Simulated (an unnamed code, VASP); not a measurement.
# Ge (Germanium) in two plane-wave programs, part 3 of 3

Wanted: the spread between two codes on one cell, functional and k mesh. The cell is taken from a series of runs on this material, whose earlier steps may have relaxed, scaled, displaced or heated it; both programs get it as it stands.

VASP 6.6.1 and the unnamed code.

So far: Starting point; the unnamed code: zone-centre phonons, r2SCAN; VASP: zone-centre phonons, r2SCAN.

## 3. VASP: zone-centre phonons, r2SCAN (continued)

Level of this step: r2SCAN; plane waves and PAW (Ge_d) (VASP).

Numbers of over 12 decimals in the logs are rounded to 6 here.

Parts of OUTCAR (step 3):

```text
ion  position               nearest neighbor table
   1  0.498  0.498  0.498-   2 2.47   2 2.53   2 2.53   2 2.53
   2  0.752  0.752  0.752-   1 2.47   1 2.53   1 2.53   1 2.53

  LATTYP: Found a trigonal (rhomboedric) cell.
 ALAT       =     4.0322599486
 COS(alpha) =     0.4646176614

 Subroutine GETGRP returns: Found 12 space group operations
 (whereof  6 operations were pure point group operations)

The static configuration has the point symmetry C_3v.
 The point group associated with its full space group is D_3d.

   k-points           NKPTS =   1728   k-points in BZ     NKDIM =   1728   number of bands    NBANDS=     20

   dimension x,y,z NGX =    32 NGY =   32 NGZ =   32
   dimension x,y,z NGXF=    64 NGYF=   64 NGZF=   64

   ENCUT  =  550.0 eV  40.42 Ry    6.36 a.u.   7.71  7.71  7.71*2*pi/ulx,y,z

   NELECT =      28.0000    total number of electrons

 k-points in reciprocal lattice and weights: Points of the shifted mesh
   0.04166667  0.04166667  0.04166667       0.001
   0.04166667  0.04166667  0.12500000       0.001
   0.04166667  0.04166667  0.20833333       0.001
   0.04166667  0.04166667  0.29166667       0.001
   0.04166667  0.04166667  0.37500000       0.001
   0.04166667  0.04166667  0.45833333       0.001
   0.04166667  0.04166667  0.54166667       0.001
   0.04166667  0.04166667  0.62500000       0.001
   0.04166667  0.04166667  0.70833333       0.001
[...]
0.95833333  0.95833333  0.87500000       0.001
   0.95833333  0.95833333  0.95833333       0.001

 average (electrostatic) potential at core
       1 -80.0894       2 -80.0894

 E-fermi :   4.0770

 k-point     1 :       0.0417    0.0417    0.0417
  band No.  band energies     occupation
    ...
     10     -21.0615      2.00000
     11      -8.6182      2.00000
     12       3.3276      2.00000
     13       3.8728      2.00000
     14       3.9644      2.00000
     15       4.5861      0.00000
     16       6.6761      0.00000
     17       6.7495      0.00000
     18       7.2753      0.00000
     19      11.1474      0.00000
    ...

 k-point     2 :       0.0417    0.0417    0.1250
  band No.  band energies     occupation
    ...
     10     -21.0572      2.00000
     11      -8.5072      2.00000
     12       2.0094      2.00000
     13       3.8007      2.00000
     14       3.9115      2.00000
     15       5.0086      0.00000
     16       6.8034      0.00000
     17       7.0637      0.00000
     18       7.7850      0.00000
     19      11.6700      0.00000
    ...

 k-point     3 :       0.0417    0.0417    0.2083
  band No.  band energies     occupation
    ...
     10     -21.0512      2.00000
     11      -8.2391      2.00000
     12       0.4496      2.00000
     13       3.4674      2.00000
     14       3.6255      2.00000
     15       5.1350      0.00000
     16       7.2261      0.00000
     17       7.5586      0.00000
     18       8.8281      0.00000
     19      12.2885      0.00000
    ...

  Total       -1.1428373     -1.1362341     -1.1362341      0.5720336      0.4979305      0.5720311
  in kB      -37.5571644    -37.3401612    -37.3401612     18.7987918     16.3635351     18.7987092
  external PRESSURE =     -37.4124956 kB  Pullay stress =       0.0000000 kB

  energy-cutoff  :      550.00
  volume of cell :       48.75
      direct lattice vectors                 reciprocal lattice vectors
    -0.100036814  2.850360760  2.850360760    -0.166441715  0.172495656  0.172495656
     2.850360760 -0.100036814  2.850360760     0.172495656 -0.166441715  0.172495656
     2.850360760  2.850360760 -0.100036814     0.172495656  0.172495656 -0.166441715

 POSITION                                       TOTAL-FORCE (eV/Angst)
 -----------------------------------------------------------------------------------
      2.77323      2.78823      2.78823         0.149731      0.005303      0.005303
      4.21262      4.21262      4.21262        -0.149731     -0.005303     -0.005303
 -----------------------------------------------------------------------------------
    total drift:                                0.000078      0.000032      0.000032

  FREE ENERGIE OF THE ION-ELECTRON SYSTEM (eV)
  ---------------------------------------------------
  free  energy   TOTEN  =       -27.6758850295 eV

  energy  without entropy=      -27.6758513872  energy(sigma->0) =      -27.67586821

 Eigenvectors and eigenvalues of the dynamical matrix
 ----------------------------------------------------

   1 f  =    8.419127 THz    52.898937 2PiTHz  280.831860 cm-1    34.818697 meV
             X         Y         Z           dx          dy          dz
      2.788234  2.788234  2.788234    -0.408248   -0.408248   -0.408248
      4.212622  4.212622  4.212622     0.408248    0.408248    0.408248

   2 f  =    7.956865 THz    49.994458 2PiTHz  265.412450 cm-1    32.906935 meV
             X         Y         Z           dx          dy          dz
      2.788234  2.788234  2.788234    -0.569385    0.201925    0.367460
      4.212622  4.212622  4.212622     0.569385   -0.201925   -0.367460

   3 f  =    7.956865 THz    49.994458 2PiTHz  265.412450 cm-1    32.906935 meV
             X         Y         Z           dx          dy          dz
      2.788234  2.788234  2.788234     0.095572   -0.540888    0.445316
      4.212622  4.212622  4.212622    -0.095572    0.540888   -0.445316

   4 f  =    0.000000 THz     0.000001 2PiTHz    0.000007 cm-1     0.000001 meV
             X         Y         Z           dx          dy          dz
      2.788234  2.788234  2.788234     0.002888    0.484793   -0.514750
      4.212622  4.212622  4.212622     0.002888    0.484793   -0.514750

   5 f  =    0.000000 THz     0.000000 2PiTHz    0.000002 cm-1     0.000000 meV
             X         Y         Z           dx          dy          dz
      2.788234  2.788234  2.788234    -0.705406   -0.033646   -0.035646
      4.212622  4.212622  4.212622    -0.705406   -0.033646   -0.035646

   6 f/i=    0.000000 THz     0.000001 2PiTHz    0.000004 cm-1     0.000000 meV
             X         Y         Z           dx          dy          dz
      2.788234  2.788234  2.788234     0.048932   -0.513658   -0.483489
      4.212622  4.212622  4.212622     0.048932   -0.513658   -0.483489

 ELASTIC MODULI CONTR FROM IONIC RELAXATION (kBar)
 Direction    XX          YY          ZZ          XY          YZ          ZX
 --------------------------------------------------------------------------------
 XX          -3.8641     -3.4390     -3.4390    -12.9083    -18.9548    -12.9083
 YY          -3.4390     -3.8641     -3.4390    -12.9083    -12.9083    -18.9548
 ZZ          -3.4390     -3.4390     -3.8641    -18.9548    -12.9083    -12.9083
 XY         -12.9083    -12.9083    -18.9548   -119.5377    -33.5306    -33.5306
 YZ         -18.9548    -12.9083    -12.9083    -33.5306   -119.5377    -33.5306
 ZX         -12.9083    -18.9548    -12.9083    -33.5306    -33.5306   -119.5377
 --------------------------------------------------------------------------------

 total charge
# of ion       s       p       d       tot
------------------------------------------
    1        1.113   1.213  10.012  12.337
    2        1.113   1.213  10.012  12.337
--------------------------------------------------
tot          2.226   2.425  20.023  24.674

[... 3 further parts left out ...]
```

The last energy, forces, stress and levels in OUTCAR belong to the last displaced cell, not to the cell of POSCAR.

Levels, forces or a CONTCAR printed for this step are those of its last displaced cell, not of the structure at rest.

## 4. Comparison

Known differences besides the potentials themselves: VASP keeps PBE cores, the unnamed code makes them for the functional; the cutoff is 500 eV in the unnamed code and 550 eV in VASP; VASP uses finite displacements, the unnamed code perturbation theory. Total energies have different zeros and are not compared.

Both answers:

| quantity | unnamed code | VASP | difference |
| --- | --- | --- | --- |
| optical mode 1 to 2 (cm⁻¹) | 267.6 | 265.4 | +0.82 % |
| optical mode 3 (cm⁻¹) | 286.8 | 280.8 | +2.14 % |

Modes are paired by rising frequency, not by their patterns, so a pair may set unlike modes beside each other; they are those without the splitting of longitudinal modes.

## 5. Summary of results

```yaml
r_m_s_difference_of_the_optical_zone_centre_modes_each_program_s_sorted_by_frequency_zone_centre_phonons_r2scan: 3.9 cm⁻¹
difference_in_optical_mode_3_zone_centre_phonons_r2scan: +2.1 %
```

**Reading.** The r.m.s. difference of the optical zone-centre modes, each program's sorted by frequency is 3.9 cm⁻¹ (zone-centre phonons, r2SCAN). Among the rows given in per cent, the largest difference of the zone-centre phonons, r2SCAN pair is in optical mode 3, +2.1 %. How closely two codes agree says nothing of how well the functional describes the real material.

Run times and hardware (r2SCAN, Ge, 2 atoms, k-mesh 12×12×12), on shared hosts:

| program | run | cutoff | hardware | wall time |
| --- | --- | --- | --- | --- |
| VASP | finite displacements | 550 eV | 2 MPI ranks of Intel Xeon Platinum 8481C at 2.70GHz (Sapphire Rapids) | not given |
| unnamed code | DFPT phonons | 500 eV | 4 threads of Arm Neoverse V2 | 55 s |

[Lines on the potential files, build, host, timing and source positions are cut from VASP's logs without a mark.]

[Logs are printed without paths, hosts, clocks, repeated set-up lines and the standing remarks that a program may print on its own settings, such as how far it seeks lower states.]

[Hosts, paths, dates, database ids (printed as entryN), source tags and the programs' standing remarks are cut or masked in the printed files.]

[VASP runs that did not converge can be left out without a line of their own.]
